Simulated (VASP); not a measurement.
# A VASP study of SrVO3 (PBEsol + U): structure first, properties next

What structure does SrVO3 take at this level, and what are its properties? The steps: magnetic order: ferromagnetic, magnetic order: antiferromagnetic, q = (0, 0, 1/2), magnetic order: antiferromagnetic, q = (1/2, 1/2, 1/2), magnetic order: antiferromagnetic, q = (1/2, 1/2, 0), the orders side by side, full relaxation (PBEsol + U), density, ELF and potential (PBEsol + U), bands along the symmetry lines (PBEsol + U), total and projected DOS (PBEsol + U), zone-centre phonons (PBEsol + U), band structure (PBEsol + U + SOC) and bands along the symmetry lines (PBEsol + U), changed input. The start is a cell from a database of measured crystal structures.

Calculated with VASP 6.6.1; PBEsol, DFT+U (V d 3 eV), spin-polarised from a ferromagnetic start (one magnetic atom a cell); plane waves and PAW (Sr_sv, V_sv, O), in the first sound run; inputs show where later runs differ.

## 1. The starting structure

Symmetry: Pm-3m, No. 221, cubic system. Conventional cell: a = 3.841 Å, b = 3.841 Å, c = 3.841 Å, α = 90.00°, β = 90.00°, γ = 90.00°. Nearest to Sr lie 12 O at 2.72 Å. Nearest to V lie 6 O at 1.92 Å. O has 2 V at 1.92 Å and 4 Sr at 2.72 Å nearest. Farther neighbours and most contacts between anions are not listed.

Coordinates:

```xyz
5
Lattice="3.8409 0.0000 0.0000 0.0000 3.8409 0.0000 0.0000 0.0000 3.8409" Properties=species:S:1:pos:R:3 pbc="T T T"
Sr    1.9204    1.9204    1.9204
V     0.0000    0.0000    0.0000
O     1.9204    0.0000    0.0000
O     0.0000    1.9204    0.0000
O     0.0000    0.0000    1.9204
```

## 2. Magnetic order: ferromagnetic

The properties of a magnet depend on its order, so a few collinear patterns are compared first on the cell as listed, beginning with all moments parallel. PBEsol restores the gradient expansion of exchange and is tuned for the cells of solids. A Hubbard U penalises fractional filling of the localised shell, which semilocal functionals favour.

File INCAR:

```
SYSTEM = SrVO3
PREC = Accurate
ENCUT = 520
EDIFF = 1E-06
NELM = 100
ISMEAR = 0
SIGMA = 0.05
LREAL = .FALSE.
ALGO = Normal
GGA = PS
NBANDS = 31
ISPIN = 2
MAGMOM = 0 2 0 0 0
LDAU = .TRUE.
LDAUTYPE = 2
LDAUL = -1 2 -1
LDAUU = 0 3 0
LDAUJ = 0 0 0
LDAUPRINT = 1
LASPH = .TRUE.
LMAXMIX = 4
LORBIT = 11
LWAVE = .FALSE.
LCHARG = .FALSE.
KPAR = 8
ISIF = 2
```

File POSCAR:

```
SrVO3
1.0
    3.8409000000      0.0000000000      0.0000000000
    0.0000000000      3.8409000000      0.0000000000
    0.0000000000      0.0000000000      3.8409000000
Sr V O
1 1 3
Direct
    0.5000000000      0.5000000000      0.5000000000
    0.0000000000      0.0000000000      0.0000000000
    0.5000000000      0.0000000000      0.0000000000
    0.0000000000      0.5000000000      0.0000000000
    0.0000000000      0.0000000000      0.5000000000
```

File KPOINTS:

```
Automatic mesh
0
Gamma
6 6 6
0 0 0
```

Potentials, in the order of the species: Sr_sv, V_sv and O (PBE family, release 64).

The run is started by

```sh
> mpirun -np 8 vasp_std
```

The program printed:

```text
[banner, memory and clock lines left out]
running    8 mpi-ranks, on    1 nodes
 distrk:  each k-point on    1 cores,    8 groups
 distr:  one band on    1 cores,    1 groups

 POSCAR found type information on POSCAR SrV O
 POSCAR found :  3 types and       5 ions
|                                                                             |
|           W    W    AA    RRRRR   N    N  II  N    N   GGGG   !!!           |
|           W    W   A  A   R    R  NN   N  II  NN   N  G    G  !!!           |
|           W    W  A    A  R    R  N N  N  II  N N  N  G       !!!           |
|           W WW W  AAAAAA  RRRRR   N  N N  II  N  N N  G  GGG   !            |
|           WW  WW  A    A  R   R   N   NN  II  N   NN  G    G                |
|           W    W  A    A  R    R  N    N  II  N    N   GGGG   !!!           |
|                                                                             |
|     For optimal performance we recommend to set                             |
|       NCORE = 2 up to number-of-cores-per-socket                            |
|     NCORE specifies how many cores store one orbital (NPAR=cpu/NCORE).      |
|     This setting can greatly improve the performance of VASP for DFT.       |
|     The default, NCORE=1 might be grossly inefficient on modern             |
|     multi-core architectures or massively parallel machines. Do your        |
|     Unfortunately you need to use the default for GW and RPA                |
|     calculations (for HF NCORE is supported but not extensively tested      |
|     yet).                                                                   |
|                                                                             |

|                                                                             |
|               ----> ADVICE to this user running VASP <----                  |
|                                                                             |
|     You enforced a specific xc type in the INCAR file but a different       |
|     [... a line on the potential file left out ...]
|     I HOPE YOU KNOW WHAT YOU ARE DOING!                                     |
|                                                                             |

 LDA part: xc-table for (Slater+PW92), standard interpolation
 POSCAR, INCAR and KPOINTS ok, starting setup
 FFT: planning ... GRIDC
 FFT: planning ... GRID_SOFT
 FFT: planning ... GRID
 WAVECAR not read
 entering main loop
       N       E                     dE             d eps       ncg     rms          rms(c)
DAV:   1     0.375829468115E+03    0.37583E+03   -0.21145E+04  2480   0.136E+03
DAV:   2    -0.251212931276E+02   -0.40095E+03   -0.38638E+03  2994   0.398E+02
DAV:   3    -0.477989492527E+02   -0.22678E+02   -0.22474E+02  3237   0.973E+01
DAV:   4    -0.484723108548E+02   -0.67336E+00   -0.67161E+00  3648   0.122E+01
DAV:   5    -0.484855219445E+02   -0.13211E-01   -0.13210E-01  3007   0.130E+00    0.396E+01
DAV:   6    -0.393801392761E+02    0.91054E+01   -0.43741E+01  2670   0.599E+01    0.171E+01
DAV:   7    -0.388196311048E+02    0.56051E+00   -0.13780E+01  2591   0.333E+01    0.166E+01
DAV:   8    -0.383618203763E+02    0.45781E+00   -0.16442E+00  2662   0.118E+01    0.431E+00
DAV:   9    -0.384021865173E+02   -0.40366E-01   -0.14132E-01  3174   0.264E+00    0.238E+00
DAV:  10    -0.383675887964E+02    0.34598E-01   -0.84283E-02  2564   0.277E+00    0.720E-01
DAV:  11    -0.383658180675E+02    0.17707E-02   -0.14319E-02  2716   0.101E+00    0.266E-01
DAV:  12    -0.383657960821E+02    0.21985E-04   -0.18696E-03  2971   0.263E-01    0.210E-01
DAV:  13    -0.383657545036E+02    0.41578E-04   -0.16885E-04  2965   0.102E-01    0.150E-01
DAV:  14    -0.383656433605E+02    0.11114E-03   -0.19380E-04  2760   0.132E-01    0.538E-02
DAV:  15    -0.383656317725E+02    0.11588E-04   -0.23272E-05  2896   0.379E-02    0.230E-02
DAV:  16    -0.383656286755E+02    0.30971E-05   -0.79043E-06  2699   0.250E-02    0.408E-03
DAV:  17    -0.383656287417E+02   -0.66236E-07   -0.79380E-07  1695   0.608E-03
   1 F= -.38365629E+02 E0= -.38361959E+02  d E =-.733860E-02  mag=     1.0000
```

Run time: 8.2 s. Hardware: 8 MPI ranks of AMD EPYC 9R45, shared host; peak memory 1.7 GiB; 61 s of CPU time.

Lines that name or quote the potential files are left out of all logs, and their timing lines are given in words.

OUTCAR, selected parts (step 2):

```text
ion  position               nearest neighbor table
   1  0.500  0.500  0.500-   3 2.72   4 2.72   5 2.72   3 2.72   4 2.72   3 2.72   5 2.72   3 2.72
                             4 2.72   5 2.72   4 2.72   5 2.72   2 3.33   2 3.33   2 3.33   2 3.33
   2  0.000  0.000  0.000-   3 1.92   4 1.92   5 1.92   5 1.92   4 1.92   3 1.92   1 3.33   1 3.33
                             1 3.33   1 3.33   1 3.33   1 3.33   1 3.33   1 3.33
   3  0.500  0.000  0.000-   2 1.92   2 1.92   1 2.72   1 2.72   1 2.72   1 2.72
   4  0.000  0.500  0.000-   2 1.92   2 1.92   1 2.72   1 2.72   1 2.72   1 2.72
   5  0.000  0.000  0.500-   2 1.92   2 1.92   1 2.72   1 2.72   1 2.72   1 2.72

  LATTYP: Found a simple cubic cell.
 ALAT       =     3.8409000000

 Subroutine GETGRP returns: Found 48 space group operations
 (whereof 48 operations were pure point group operations)

The static configuration has the point symmetry O_h .

 Found     20 irreducible k-points:

   k-points           NKPTS =     20   k-points in BZ     NKDIM =     20   number of bands    NBANDS=     31

   dimension x,y,z NGX =    30 NGY =   30 NGZ =   30
   dimension x,y,z NGXF=    60 NGYF=   60 NGZF=   60

   ENCUT  =  520.0 eV  38.22 Ry    6.18 a.u.   7.14  7.14  7.14*2*pi/ulx,y,z

   NELECT =      41.0000    total number of electrons

 k-points in reciprocal lattice and weights: Automatic mesh
   0.00000000  0.00000000  0.00000000       0.005
   0.16666667  0.00000000  0.00000000       0.028
   0.33333333  0.00000000  0.00000000       0.028
   0.50000000  0.00000000  0.00000000       0.014
   0.16666667  0.16666667  0.00000000       0.056
   0.33333333  0.16666667  0.00000000       0.111
   0.50000000  0.16666667  0.00000000       0.056
   0.33333333  0.33333333  0.00000000       0.056
   0.50000000  0.33333333  0.00000000       0.056
[...]
0.50000000  0.50000000  0.33333333       0.028
   0.50000000  0.50000000  0.50000000       0.005

atom =   2  type =  2  l = 2

 onsite density matrix

spin component  1

  0.4512  0.0000  0.0000 -0.0000 -0.0000
  0.0000  0.4512  0.0000 -0.0000 -0.0000
  0.0000  0.0000  0.3180 -0.0000  0.0000
 -0.0000 -0.0000 -0.0000  0.4512  0.0000
 -0.0000 -0.0000  0.0000  0.0000  0.3180

spin component  2

  0.1139 -0.0000 -0.0000  0.0000  0.0000
 -0.0000  0.1139  0.0000  0.0000  0.0000
 -0.0000  0.0000  0.2914  0.0000 -0.0000
  0.0000  0.0000  0.0000  0.1139 -0.0000
  0.0000  0.0000 -0.0000 -0.0000  0.2914

 occupancies and eigenvectors

  o =  0.1139  v =  0.0000  0.0000  0.0000  0.0000  0.0000  0.0000 -0.9855 -0.0000  0.1697 -0.0000      0.0000  0.0000  0.0000  0.0000  0.0000  0.0000  0.0000  0.0000  0.0000  0.0000
  o =  0.1139  v =  0.0000  0.0000  0.0000  0.0000  0.0000  0.0000 -0.1697  0.0000 -0.9855  0.0000      0.0000  0.0000  0.0000  0.0000  0.0000  0.0000  0.0000  0.0000  0.0000  0.0000
  o =  0.1139  v =  0.0000  0.0000  0.0000  0.0000  0.0000  1.0000  0.0000  0.0000  0.0000  0.0000      0.0000  0.0000  0.0000  0.0000  0.0000  0.0000  0.0000  0.0000  0.0000  0.0000
  o =  0.2914  v =  0.0000  0.0000  0.0000  0.0000  0.0000  0.0000 -0.0000 -0.0072 -0.0000 -1.0000      0.0000  0.0000  0.0000  0.0000  0.0000  0.0000  0.0000  0.0000  0.0000  0.0000
  o =  0.2914  v =  0.0000  0.0000  0.0000  0.0000  0.0000  0.0000 -0.0000  1.0000  0.0000 -0.0072      0.0000  0.0000  0.0000  0.0000  0.0000  0.0000  0.0000  0.0000  0.0000  0.0000
  o =  0.3180  v =  0.0000 -0.0000  0.0061 -0.0000  1.0000  0.0000  0.0000  0.0000  0.0000  0.0000      0.0000  0.0000  0.0000  0.0000  0.0000  0.0000  0.0000  0.0000  0.0000  0.0000
  o =  0.3180  v =  0.0000  0.0000 -1.0000  0.0000  0.0061  0.0000  0.0000  0.0000  0.0000  0.0000      0.0000  0.0000  0.0000  0.0000  0.0000  0.0000  0.0000  0.0000  0.0000  0.0000
  o =  0.4512  v =  1.0000  0.0000  0.0000  0.0000  0.0000  0.0000  0.0000  0.0000  0.0000  0.0000      0.0000  0.0000  0.0000  0.0000  0.0000  0.0000  0.0000  0.0000  0.0000  0.0000
  o =  0.4512  v =  0.0000 -0.9005 -0.0000 -0.4349 -0.0000  0.0000  0.0000  0.0000  0.0000  0.0000      0.0000  0.0000  0.0000  0.0000  0.0000  0.0000  0.0000  0.0000  0.0000  0.0000
  o =  0.4512  v =  0.0000 -0.4349  0.0000  0.9005 -0.0000  0.0000  0.0000  0.0000  0.0000  0.0000      0.0000  0.0000  0.0000  0.0000  0.0000  0.0000  0.0000  0.0000  0.0000  0.0000

 average (electrostatic) potential at core
       1 -33.8540       2 -76.2140       3 -69.4274       4 -69.4274       5 -69.4274

 E-fermi :   6.1512

 spin component 1
 k-point     1 :       0.0000    0.0000    0.0000
  band No.  band energies     occupation
    ...
     19       3.8502      1.00000
     20       3.8502      1.00000
     21       4.4312      1.00000
     22       4.4312      1.00000
     23       4.4312      1.00000
     24       7.2881      0.00000
     25       7.2881      0.00000
     26       9.6623      0.00000
     27       9.6623      0.00000
     28      10.7617      0.00000
    ...

 k-point     2 :       0.1667    0.0000    0.0000
  band No.  band energies     occupation
    ...
     19       3.6197      1.00000
     20       3.6197      1.00000
     21       4.4567      1.00000
     22       5.2304      1.00000
     23       5.2304      1.00000
     24       7.2944      0.00000
     25       8.1056      0.00000
     26      10.1394      0.00000
     27      10.1769      0.00000
     28      11.4260      0.00000
    ...

 k-point     3 :       0.3333    0.0000    0.0000
  band No.  band energies     occupation
    ...
     17       2.0173      1.00000
     18       2.3135      1.00000
     19       3.4495      1.00000
     20       3.4495      1.00000
     21       4.5086      1.00000
     22       6.1752      0.24852
     23       6.1752      0.24837
     24       7.3026      0.00000
     25       9.1840      0.00000
     26      11.2019      0.00000
    ...

 k-point     4 :       0.5000    0.0000    0.0000
  band No.  band energies     occupation
    ...
     17       1.6289      1.00000
     18       2.1152      1.00000
     19       3.3835      1.00000
     20       3.3835      1.00000
     21       4.5350      1.00000
     22       6.5635      0.00000
     23       6.5635      0.00000
     24       7.3057      0.00000
     25       9.6031      0.00000
     26      11.7309      0.00000
    ...

 k-point     5 :       0.1667    0.1667    0.0000
  band No.  band energies     occupation
    ...
     19       3.1867      1.00000
     20       3.3621      1.00000
     21       5.1749      1.00000
     22       5.2813      1.00000
     23       5.4593      1.00000
     24       7.6907      0.00000
     25       8.5705      0.00000
     26      10.5542      0.00000
     27      10.6266      0.00000
     28      11.8252      0.00000
    ...

 k-point     6 :       0.3333    0.1667    0.0000
  band No.  band energies     occupation
    ...
     17       2.2615      1.00000
     18       2.9090      1.00000
     19       2.9251      1.00000
     20       3.1743      1.00000
     21       5.2271      1.00000
     22       6.1622      0.37789
     23       6.1627      0.37293
     24       7.8082      0.00000
     25       9.6037      0.00000
     26      11.4328      0.00000
    ...

  Total        0.3318129      0.3318129      0.3318129     -0.0000000     -0.0000000      0.0000000
  in kB        9.3822043      9.3822043      9.3822043     -0.0000000     -0.0000000      0.0000000
  external PRESSURE =       9.3822043 kB  Pullay stress =       0.0000000 kB

  energy-cutoff  :      520.00
  volume of cell :       56.66
      direct lattice vectors                 reciprocal lattice vectors
     3.840900000  0.000000000  0.000000000     0.260355646  0.000000000  0.000000000
     0.000000000  3.840900000  0.000000000     0.000000000  0.260355646  0.000000000
     0.000000000  0.000000000  3.840900000     0.000000000  0.000000000  0.260355646

 POSITION                                       TOTAL-FORCE (eV/Angst)
 -----------------------------------------------------------------------------------
      1.92045      1.92045      1.92045         0.000000      0.000000      0.000000
      0.00000      0.00000      0.00000         0.000000      0.000000      0.000000
      1.92045      0.00000      0.00000         0.000000      0.000000      0.000000
      0.00000      1.92045      0.00000         0.000000      0.000000      0.000000
      0.00000      0.00000      1.92045         0.000000      0.000000      0.000000
 -----------------------------------------------------------------------------------
    total drift:                                0.000000     -0.000000      0.000000

  FREE ENERGIE OF THE ION-ELECTRON SYSTEM (eV)
  ---------------------------------------------------
  free  energy   TOTEN  =       -38.3656287417 eV

  energy  without entropy=      -38.3582901395  energy(sigma->0) =      -38.36195944

 total charge
# of ion       s       p       d       tot
------------------------------------------
    1        1.999   5.767   0.225   7.990
    2        2.296   6.366   2.877  11.539
    3        1.558   3.477   0.000   5.035
    4        1.558   3.477   0.000   5.035
    5        1.558   3.477   0.000   5.035
--------------------------------------------------
tot          8.969  22.564   3.102  34.635

 magnetization (x)
# of ion       s       p       d       tot
------------------------------------------
    1       -0.000  -0.002   0.003   0.000
    2        0.008   0.010   1.062   1.079
    3       -0.002  -0.044   0.000  -0.046
    4       -0.002  -0.044   0.000  -0.046
    5       -0.002  -0.044   0.000  -0.046
--------------------------------------------------
tot          0.002  -0.125   1.064   0.941

[... 6 further parts left out ...]
```

The k-mesh is coarse for a metal. The PAW data sets were made with PBE, which is usual practice but a small mismatch for other functionals.

Numbers from this step:

| Property | Result |
| --- | --- |
| SCF cycles | 17 |
| electrons | 41 |
| bands | 31 |
| irreducible k-points | 20 |
| symmetry operations | 48 |
| free energy (TOTEN) | -38.37 eV |
| energy at zero smearing | -38.36 eV |
| Fermi energy | 6.151 eV |
| pressure | 0.9382 GPa |
| moment of the cell, from the last line of the log | 1 μB |
| metallic | yes |

Spin moment in the PAW sphere by atom:

```csv
atom,spin moment in the PAW sphere (μB)
Sr1,0.00
V2,1.08
O3,-0.05
O4,-0.05
O5,-0.05
```

The run ends ferromagnetic with a largest moment of 1.08 μB, and the mesh shows no gap.

(Part 1 of 10 ends here.)

[Lines on the potential files, build, host, timing and source positions are cut from VASP's logs without a mark.]

[Logs are printed without paths, hosts, clocks, repeated set-up lines and the standing remarks that a program may print on its own settings, such as how far it seeks lower states.]

[Hosts, paths, dates, database ids (printed as entryN), source tags and the programs' standing remarks are cut or masked in the printed files.]

[A measured line is paired with the nearest computed mode of its activity, which favours agreement.]

[In band tables of VASP the shares of atoms and orbitals are scaled to a sum of 1 inside the atoms' spheres.]
